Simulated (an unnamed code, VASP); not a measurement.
## AgBr (Bromargyrite) in two plane-wave programs

Aim: how closely do two programs agree when they are given the same cell, functional and k mesh? The cell is taken from a series of runs on this material, whose earlier steps may have relaxed, scaled, displaced or heated it; both programs get it as it stands.

Program: the unnamed code. Level of theory: plane waves, with VASP 6.6.1 beside it; B3LYP. Results are calculated unless marked as measured.

### Step 1. The starting structure

The structure is cubic, space group Fm-3m (No. 225). Conventional cell: a = 5.774 Å, b = 5.774 Å, c = 5.774 Å, α = 90.00°, β = 90.00°, γ = 90.00°. Ag has 6 Br at 2.89 Å nearest. Nearest to Br lie 6 Ag at 2.89 Å. Farther neighbours and most contacts between anions are not listed.

Structure file:

```cif
data_structure
_symmetry_space_group_name_H-M 'Fm-3m'
_symmetry_Int_Tables_number 225
_cell_length_a 5.7745
_cell_length_b 5.7745
_cell_length_c 5.7745
_cell_angle_alpha 90.000
_cell_angle_beta 90.000
_cell_angle_gamma 90.000
_cell_volume 192.55
loop_
_atom_site_label
_atom_site_type_symbol
_atom_site_symmetry_multiplicity
_atom_site_Wyckoff_symbol
_atom_site_fract_x
_atom_site_fract_y
_atom_site_fract_z
_atom_site_occupancy
Ag1 Ag 4 a 0.00000 0.00000 0.00000 1
Br1 Br 4 b 0.50000 0.00000 0.00000 1
```

### Step 2. The unnamed code: single point, B3LYP

The unnamed code runs on its default PAW (the set named soft_2) files.

With cell and atoms fixed, the geometry can't cause a difference; cores, projectors, grids and the points listed under the comparison can.

input.yaml

```yaml
crystal:
  lattice:
    - [0.0, 2.88725, 2.88725]
    - [2.88725, 0.0, 2.88725]
    - [2.88725, 2.88725, 0.0]
  atoms:
    - { symbol: Ag, position: [0.0, 0.0, 0.0] }
    - { symbol: Br, position: [0.5, 0.5, 0.5] }
kpoints:
  mp_grid: { grid: [6, 6, 6] }
  band_path:
    path:
      - [0.0, 0.0, 0.0]
      - [0.5, 0.0, 0.5]
      - [0.625, 0.25, 0.625]
      - [0.375, 0.375, 0.75]
      - [0.5, 0.5, 0.5]
      - [0.5, 0.25, 0.75]
    npoints: 1
hamiltonian:
  xc: b3lyp
scf:
  occupations: { method: gaussian, width: 0.02 }
  n_extra_bands: 5
output:
  eigenvalues: true
  populations: true
  write_density: true
  write_potential: true
  elf: true
  volumetric_format: npy
```

On the command line:

```bash
$ dft run input.yaml --threads 8 --pin off --max-ram 16384MiB --backend cpu --events-out ev --progress --plain --runs-dir out
```

Numbers of over 12 decimals in the logs are rounded to 6 here.

Log:

```text
scf.n_extra_bands = 5 over 13 filled bands (N_el = 26.0): the run solves 18 bands
Engine: dft, aarch64-unknown-linux-gnu
Pseudopotentials: kind: paw
Pseudopotential: Ag, paw, valence charge 19, recommended cutoff 420 eV (normal), Ag.paw
Pseudopotential: Br, paw, valence charge 7, recommended cutoff 420 eV (normal), Br.paw
Functional definition: B3LYP
  parameter a0 = 0.2
  parameter ax = 0.72
  parameter ac = 0.81
  exchange = (1 - a0 - ax)*slater_x + ax*b88_x + a0*exact_x
  correlation = (1 - ac)*vwn_rpa_c + ac*lyp_c
Crystal: 2 atoms, lattice volume = 48.137 Å³
Basis set: ecut = 420 eV, 941 PW (Γ), exchange–correlation on 60×60×60 points (8 copies of the dense FFT grid, shifted against one another)
Bands: 18, of which v1, the nominal top of the filled ones, is band 13 counted from 1 (12 counted from 0)
Symmetry: 48 space group operations
Space group: Fm-3m (ITA 225), of the structure as read, at distance tolerance 3.6e-5 Å
k-points: 16 of 216
Non-local potential: Ag, projectors of the file, l = 0: 3, l = 1: 2, l = 2: 2, l = 3: 1
Non-local potential: Br, projectors of the file, l = 0: 2, l = 1: 2, l = 2: 2
PAW form: soft (Blöchl's): semilocal exchange-correlation on the pseudo side does not see the compensation charge
PAW frozen core: Ag, regenerated for the run's functional, and the local potential with it (the file was generated under x = pbe(κ = 0.804, μ = 0.219515), c = pbe(β = 0.066725))
PAW frozen core: Br, regenerated for the run's functional, and the local potential with it (the file was generated under x = pbe(κ = 0.804, μ = 0.219515), c = pbe(β = 0.066725))
PAW one-centre angular grid: Ag, 590 points (default); XC on 64 Gauss nodes
PAW one-centre angular grid: Br, 110 points (default); XC on 64 Gauss nodes
Initial density: superposition of atomic densities (neutral atoms: chi_scale 0, normalization atom), corrected by the library's trained network
Initial wavefunctions: pseudopotential atomic-orbital guess
Functional: x = 0.1 slater + 0.9 b88, c = 0.19 vwn_rpa + 0.81 lyp, warm-up for x = 0.08 slater + 0.72 b88 + 0.2 exact, c = 0.19 vwn_rpa + 0.81 lyp
SCF iter   1: F=—  HF=-10394.146915 eV  |F-HF|=—  |Δ(HF+E_count)|=         —  Δρ=4.76e-3  dr2=1.16e-2  ethr=1.77e-3  ⟨swp⟩=8.3  Hψ=1274  notcnv=0
preconditioner: auto → none  [insulator: Δε(μ)=0.732 eV  Ē_g=11.538 eV  σ=0.020 eV  W_gap=1.00  n_scr=14 (ndim 8)  ℏωp=22.7 eV  f_vac=0.025  D(μ)=0.00/eV (n_scr^D=0)]
SCF iter   2: F=—  HF=-10394.144022 eV  |F-HF|=—  |Δ(HF+E_count)|=   2.89e-3  Δρ=1.60e-3  dr2=1.18e-3  ethr=4.47e-5  ⟨swp⟩=4.0  Hψ=789  notcnv=0  defer=6
SCF iter   3: F=—  HF=-10394.143822 eV  |F-HF|=—  |Δ(HF+E_count)|=   2.00e-4  Δρ=9.47e-4  dr2=2.17e-4  ethr=4.55e-6  ⟨swp⟩=3.1  Hψ=658  notcnv=0  defer=2
SCF iter   4: F=-10394.143805 eV  HF=-10394.143813 eV  |F-HF|=7.29e-6  |Δ(HF+E_count)|=   9.51e-6  Δρ=3.96e-4  dr2=4.35e-5  ethr=8.33e-7  ⟨swp⟩=3.1  Hψ=593  notcnv=0  defer=1
SCF 1 stopped early in 4 iterations: F = -10394.143805 eV  dr2 = 4.35e-5
  greatest PAW one-centre occupation: 1.001 electrons in one spin orbital (limit 2), on the Ag atom at site 0 (counted from 0), in its partial waves of l = 0
Initial density: handed on by an earlier stage of this run
Initial wavefunctions: those handed on with the density
Functional: x = 0.08 slater + 0.72 b88 + 0.2 exact, c = 0.19 vwn_rpa + 0.81 lyp
Frozen-core exchange: fock
SCF iter   1: F=—  HF=-10398.778444 eV  |F-HF|=—  |Δ(HF+E_count)|=         —  Δρ=7.04e-3  dr2=2.41e-2  ethr=1.67e-6  ⟨swp⟩=6.5  Hψ=1277  notcnv=0
preconditioner: auto → none  [insulator: Δε(μ)=2.312 eV  Ē_g=13.728 eV  σ=0.020 eV  W_gap=1.00  n_scr=14 (ndim 8)  ℏωp=22.7 eV  f_vac=0.028  D(μ)=0.00/eV (n_scr^D=0)]
SCF iter   2: F=—  HF=-10398.771779 eV  |F-HF|=—  |Δ(HF+E_count)|=   6.66e-3  Δρ=2.85e-3  dr2=3.15e-3  ethr=1.67e-6  ⟨swp⟩=4.2  Hψ=933  notcnv=0
SCF iter   3: F=—  HF=-10398.778314 eV  |F-HF|=—  |Δ(HF+E_count)|=   6.53e-3  Δρ=1.68e-3  dr2=1.11e-3  ethr=1.67e-6  ⟨swp⟩=4.1  Hψ=884  notcnv=0  defer=1
SCF iter   4: F=—  HF=-10398.778023 eV  |F-HF|=—  |Δ(HF+E_count)|=   2.90e-4  Δρ=5.98e-4  dr2=1.19e-4  ethr=1.67e-6  ⟨swp⟩=3.0  Hψ=603  notcnv=0
SCF iter   5: F=—  HF=-10398.778198 eV  |F-HF|=—  |Δ(HF+E_count)|=   1.75e-4  Δρ=2.84e-4  dr2=3.51e-5  ethr=3.64e-7  ⟨swp⟩=3.1  Hψ=583  notcnv=0  defer=1
iter 6 solved again at ethr=6.29e-10 eV; its pass at ethr=1.26e-7 eV (dr2=1.64e-7 eV) is discarded
SCF iter   6: F=-10398.778189 eV  HF=-10398.778188 eV  |F-HF|=6.32e-7  |Δ(HF+E_count)|=   9.57e-6  Δρ=2.42e-5  dr2=2.37e-6  ethr=6.29e-10  ⟨swp⟩=3.6  Hψ=1278  notcnv=0  defer=1
SCF 2 stopped early in 6 iterations: F = -10398.778189 eV  dr2 = 2.37e-6
hybrid outer 1: dexx = +8.347e-3 eV, tail = 1.18e-5 eV
Frozen-core exchange: fock
SCF iter   1: F=—  HF=-10398.778398 eV  |F-HF|=—  |Δ(HF+E_count)|=         —  Δρ=4.12e-5  dr2=2.52e-7  ethr=2.26e-7  ⟨swp⟩=3.6  Hψ=762  notcnv=0
preconditioner: auto → none  [insulator: Δε(μ)=2.318 eV  Ē_g=13.653 eV  σ=0.020 eV  W_gap=1.00  n_scr=14 (ndim 8)  ℏωp=22.7 eV  f_vac=0.031  D(μ)=0.00/eV (n_scr^D=0)]
iter 2 solved again at ethr=8.13e-11 eV; its pass at ethr=9.14e-10 eV (dr2=2.11e-8 eV) is discarded
SCF iter   2: F=-10398.778397 eV  HF=-10398.778397 eV  |F-HF|=3.07e-9  |Δ(HF+E_count)|=   5.21e-8  Δρ=1.23e-5  dr2=3.41e-8  ethr=8.13e-11  ⟨swp⟩=2.0  Hψ=1122  notcnv=0
SCF 3 converged in 2 iterations: F = -10398.778397 eV  dr2 = 3.41e-8
hybrid outer 2: dexx = +1.795e-7 eV, tail = 8.29e-8 eV, Δε = 1.18e-3 eV (about 9.61e-5 eV left of the loop's levels)
NSCF: frozen V_eff on 6 k-points
hybrid SCF converged: 2 outer / 8 inner (+4 warm-up), last move |dexx| = 1.80e-7 eV, tail = 8.29e-8 eV
Stability not checked: this state was not tested for a lower state beside it, because the functional holds exact exchange (a hybrid, or Hartree-Fock), whose exchange loop this test does not read (fock_operator; see scf.lower_state_search)
Free energy (F): -10398.778398 eV
Frozen-core exchange: fock
Harris-Foulkes:  -10398.778398 eV  (|F-HF|=3.07e-9)
Internal energy: -10398.778398 eV  (E = F + TS)
E sigma→0 (E₀):  -10398.778398 eV
Fermi energy:    8.190114 eV
--- Per-component energies (eV) ---
  E_band       = -418.431924
  E_kinetic    = 663.937647
  E_local      = -3358.424638  (includes V_loc(G=0)·N_el)
  E_nonlocal   = 155.034037
  E_hartree    = 1471.727354
  E_xc         = -365.580994
  E_vxc        = -272.884939  (∫ρ·V_xc dr)
  E_exx        = -83.452833  (= α·E_x^exact, valence–valence)
  E_paw        = -6176.274716  (= ΣΔE_a)
  E_vpaw       = -382.639095  (= ΣTr[D̂ρ^β])
  E_aug_tail   = 0.000280  (compensation charges beyond the density's cutoff)
  E_ewald      = -2705.201259
  E_core_change = -0.543276  (= ΣΔE_core)
  E_smearing   = -0.000000  (= −TS)
  E_closure    = -0.000000  (closes the sum)
  Σ components = -10398.778398   (vs F -10398.778398, Δ=0.00e0)
--- Band table (eV; the first three rows and the last of 16) ---
  k-point 0: bands = [... 9 lower, 3.7954, 5.2797, 5.2797, 5.2797, 9.3493, 18.8663, 18.8663, 18.8663, ... 1 higher]
  k-point 1: bands = [... 9 lower, 3.8622, 4.6263, 5.8523, 5.8523, 10.6419, 16.9664, 18.0671, 18.0671, ... 1 higher]
  k-point 2: bands = [... 9 lower, 4.0051, 4.4928, 6.6694, 6.6694, 12.2547, 15.5372, 16.3431, 16.3431, ... 1 higher]
  k-point 15: bands = [... 9 lower, 4.1769, 4.3589, 4.4913, 5.3143, 11.7230, 16.1615, 17.1063, 17.2048, ... 1 higher]
--- Löwdin populations: 2 sites ---
  site symbol       q [e]
     0     Ag     18.4551
     1     Br      7.4748
  spilling = 0.002697 (of n_electrons = 26.000000)
```

Wall time 20 s (8 threads of Arm Neoverse N1, shared host); peak memory 1.4 GiB.

Reading the cycles: dr2 is the Hartree energy of the density residual (eV), the measure of convergence; HF is the Harris–Foulkes estimate of the energy, which meets the free energy F at convergence.

### Step 3. VASP: single point, B3LYP

The same cell, functional (in two slightly different forms), mesh and smearing now go to VASP, with its own data sets.

Lines of VASP's logs that name or quote its potential files are left out.

The run reads the wave functions of an earlier VASP run, which isn't shown here.

INCAR

```
SYSTEM = AgBr
PREC = Accurate
ENCUT = 400
EDIFF = 1E-06
NELM = 100
ISMEAR = 0
SIGMA = 0.02
LREAL = .FALSE.
ALGO = Normal
LHFCALC = .TRUE.
AEXX = 0.2
GGA = B3
AGGAX = 0.72
AGGAC = 0.81
ALDAC = 0.19
LASPH = .TRUE.
NBANDS = 15
PRECFOCK = Fast
LORBIT = 11
LWAVE = .FALSE.
LCHARG = .FALSE.
KPAR = 8
ISIF = 2
```

POSCAR

```
AgBr
1.0
    0.0000000000      2.8872500000      2.8872500000
    2.8872500000      0.0000000000      2.8872500000
    2.8872500000      2.8872500000      0.0000000000
Ag Br
1 1
Direct
    0.0000000000      0.0000000000      0.0000000000
    0.5000000000      0.5000000000      0.5000000000
```

KPOINTS

```
Automatic mesh
0
Gamma
6 6 6
0 0 0
```

The projector-augmented-wave data sets are Ag and Br (PBE family, release 64).

On the command line:

```bash
$ mpirun -np 8 vasp_std
```

Log:

```text
[banner, memory and clock lines left out]
running    8 mpi-ranks, on    1 nodes
 distrk:  each k-point on    1 cores,    8 groups
 distr:  one band on    1 cores,    1 groups

 POSCAR found type information on POSCAR AgBr
 POSCAR found :  2 types and       2 ions
|                                                                             |
|           W    W    AA    RRRRR   N    N  II  N    N   GGGG   !!!           |
|           W    W   A  A   R    R  NN   N  II  NN   N  G    G  !!!           |
|           W    W  A    A  R    R  N N  N  II  N N  N  G       !!!           |
|           W WW W  AAAAAA  RRRRR   N  N N  II  N  N N  G  GGG   !            |
|           WW  WW  A    A  R   R   N   NN  II  N   NN  G    G                |
|           W    W  A    A  R    R  N    N  II  N    N   GGGG   !!!           |
|                                                                             |
|     For optimal performance we recommend to set                             |
|       NCORE = 2 up to number-of-cores-per-socket                            |
|     NCORE specifies how many cores store one orbital (NPAR=cpu/NCORE).      |
|     This setting can greatly improve the performance of VASP for DFT.       |
|     The default, NCORE=1 might be grossly inefficient on modern             |
|     multi-core architectures or massively parallel machines. Do your        |
|     Unfortunately you need to use the default for GW and RPA                |
|     calculations (for HF NCORE is supported but not extensively tested      |
|     yet).                                                                   |
|                                                                             |

|                                                                             |
|               ----> ADVICE to this user running VASP <----                  |
|                                                                             |
|     You enforced a specific xc type in the INCAR file but a different       |
|     [... a line on the potential file left out ...]
|     I HOPE YOU KNOW WHAT YOU ARE DOING!                                     |
|                                                                             |

 LDA part: xc-table for (Slater(with rela. corr.)+VWN3), standard interpolation
 found WAVECAR, reading the header
 POSCAR, INCAR and KPOINTS ok, starting setup
 FFT: planning ... GRIDC
 FFT: planning ... GRID_SOFT
 FFT: planning ... GRID
 reading WAVECAR
 the WAVECAR file was read successfully
 initial charge from wavefunction
 entering main loop
       N       E                     dE             d eps       ncg     rms          rms(c)
DAV:   1    -0.565762078169E+01   -0.56576E+01   -0.30608E-01   480   0.629E+00    0.941E-01
DAV:   2    -0.566067336823E+01   -0.30526E-02   -0.42149E-02   480   0.204E+00    0.901E-01
DAV:   3    -0.565899769546E+01    0.16757E-02   -0.39406E-03   536   0.501E-01    0.585E-01
DAV:   4    -0.565892773471E+01    0.69961E-04   -0.75805E-04   529   0.180E-01    0.356E-01
DAV:   5    -0.565895729314E+01   -0.29558E-04   -0.72073E-05   578   0.561E-02    0.215E-01
DAV:   6    -0.565896192132E+01   -0.46282E-05   -0.51385E-06   543   0.201E-02    0.128E-01
DAV:   7    -0.565896304559E+01   -0.11243E-05   -0.21342E-06   557   0.150E-02    0.765E-02
DAV:   8    -0.565896381117E+01   -0.76558E-06   -0.94935E-07   401   0.942E-03
   1 F= -.56589638E+01 E0= -.56589638E+01  d E =-.248323E-13
```

From OUTCAR (step 3):

```text
ion  position               nearest neighbor table
   1  0.000  0.000  0.000-   2 2.89   2 2.89   2 2.89   2 2.89   2 2.89   2 2.89
   2  0.500  0.500  0.500-   1 2.89   1 2.89   1 2.89   1 2.89   1 2.89   1 2.89

  LATTYP: Found a face centered cubic cell.
 ALAT       =     5.7745000000

 Subroutine GETGRP returns: Found 48 space group operations
 (whereof 48 operations were pure point group operations)

The static configuration has the point symmetry O_h .

 Found     16 irreducible k-points:

   k-points           NKPTS =     16   k-points in BZ     NKDIM =    216   number of bands    NBANDS=     15

   dimension x,y,z NGX =    28 NGY =   28 NGZ =   28
   dimension x,y,z NGXF=    56 NGYF=   56 NGZF=   56

   ENCUT  =  400.0 eV  29.40 Ry    5.42 a.u.   6.66  6.66  6.66*2*pi/ulx,y,z

   NELECT =      18.0000    total number of electrons

 k-points in reciprocal lattice and weights: Automatic mesh
   0.00000000  0.00000000  0.00000000       0.005
   0.16666667  0.00000000  0.00000000       0.037
   0.33333333  0.00000000  0.00000000       0.037
   0.50000000  0.00000000  0.00000000       0.019
   0.16666667  0.16666667  0.00000000       0.028
   0.33333333  0.16666667  0.00000000       0.111
   0.50000000  0.16666667  0.00000000       0.111
  -0.33333333  0.16666667  0.00000000       0.111
  -0.16666667  0.16666667  0.00000000       0.056
[...]
-0.33333333  0.33333333  0.16666667       0.111
  -0.33333333  0.50000000  0.16666667       0.056

  exchange ACFDT corr.  =         0.00000000  see jH, gK, PRB 81, 115126

 average (electrostatic) potential at core
       1 -68.5600       2 -58.3038

 E-fermi :   2.6333

 k-point     1 :       0.0000    0.0000    0.0000
  band No.  band energies     occupation
    ...
      5      -0.6800      2.00000
      6      -0.6800      2.00000
      7       0.7719      2.00000
      8       0.7719      2.00000
      9       0.7719      2.00000
     10       4.8744      0.00000
     11      14.3539      0.00000
     12      14.3539      0.00000
     13      14.3539      0.00000
     14      15.7257      0.00000
    ...

 k-point     2 :       0.1667    0.0000    0.0000
  band No.  band energies     occupation
    ...
      5      -0.6129      2.00000
      6      -0.6129      2.00000
      7       0.1338      2.00000
      8       1.3522      2.00000
      9       1.3522      2.00000
     10       6.1604      0.00000
     11      12.4674      0.00000
     12      13.5593      0.00000
     13      13.5593      0.00000
     14      15.4237      0.00000
    ...

 k-point     3 :       0.3333    0.0000    0.0000
  band No.  band energies     occupation
    ...
      5      -0.4694      2.00000
      6      -0.4694      2.00000
      7       0.0123      2.00000
      8       2.1740      2.00000
      9       2.1740      2.00000
     10       7.7660      0.00000
     11      11.0508      0.00000
     12      11.8376      0.00000
     13      11.8376      0.00000
     14      15.8806      0.00000
    ...

  Total        1.1641939      1.1641939      1.1641939     -0.0000000      0.0000000      0.0000000
  in kB       38.7483087     38.7483087     38.7483087     -0.0000000      0.0000000      0.0000000
  external PRESSURE =      38.7483087 kB  Pullay stress =       0.0000000 kB

  energy-cutoff  :      400.00
  volume of cell :       48.14
      direct lattice vectors                 reciprocal lattice vectors
     0.000000000  2.887250000  2.887250000    -0.173175167  0.173175167  0.173175167
     2.887250000  0.000000000  2.887250000     0.173175167 -0.173175167  0.173175167
     2.887250000  2.887250000  0.000000000     0.173175167  0.173175167 -0.173175167

 POSITION                                       TOTAL-FORCE (eV/Angst)
 -----------------------------------------------------------------------------------
      0.00000      0.00000      0.00000        -0.000000      0.000000      0.000000
      2.88725      2.88725      2.88725         0.000000     -0.000000     -0.000000
 -----------------------------------------------------------------------------------
    total drift:                               -0.000000      0.000000      0.000000

  FREE ENERGIE OF THE ION-ELECTRON SYSTEM (eV)
  ---------------------------------------------------
  free  energy   TOTEN  =        -5.6589638112 eV

  energy  without entropy=       -5.6589638112  energy(sigma->0) =       -5.65896381

 total charge
# of ion       s       p       d       tot
------------------------------------------
    1        0.204   0.140   9.419   9.763
    2        1.629   3.266   0.021   4.916
--------------------------------------------------
tot          1.833   3.406   9.440  14.678

[... 3 further parts left out ...]
```

The run ends at a pressure of 3.87 GPa.

### Step 4. Side by side

Known differences besides the potentials themselves: exact exchange at q = 0 is treated differently, which shows on coarse meshes; VASP keeps PBE cores, the unnamed code makes them for the functional; the data sets hold 26 valence electrons in the unnamed code (on its default PAW (the set named soft_2) files) and 18 in VASP; the cutoff is 420 eV in the unnamed code and 400 eV in VASP; VASP's log shows a relativistic correction to its local exchange, the unnamed code's none; VASP takes a coarser grid for exact exchange (PRECFOCK = Fast). Total energies have different zeros and are not compared.

The two programs side by side:

| quantity | unnamed code | VASP | difference |
| --- | --- | --- | --- |
| gap on the k mesh (eV) | 2.319 | 2.338 | -0.020 |

A gap on the mesh is an upper bound, since the band edges may lie between its points.

### Step 5. Results

| Item | Value |
| --- | --- |
| difference in gap on the k mesh (single point, B3LYP) | -0.020 eV |

The difference in gap on the k mesh is -0.020 eV (single point, B3LYP), within the 0.08 eV picked in this series as the mark of a large difference. The data sets hold unlike numbers of valence electrons (26 in the unnamed code and 18 in VASP), so part of the differences may come from the potentials. Such differences can come from data sets, numerical settings and the points named under the comparisons, not from the functional's error against experiment.

[Lines on the potential files, build, host, timing and source positions are cut from VASP's logs without a mark.]

[Logs are printed without paths, hosts, clocks, repeated set-up lines and the standing remarks that a program may print on its own settings, such as how far it seeks lower states.]

[Hosts, paths, dates, database ids (printed as entryN), source tags and the programs' standing remarks are cut or masked in the printed files.]

[VASP runs that did not converge can be left out without a line of their own.]
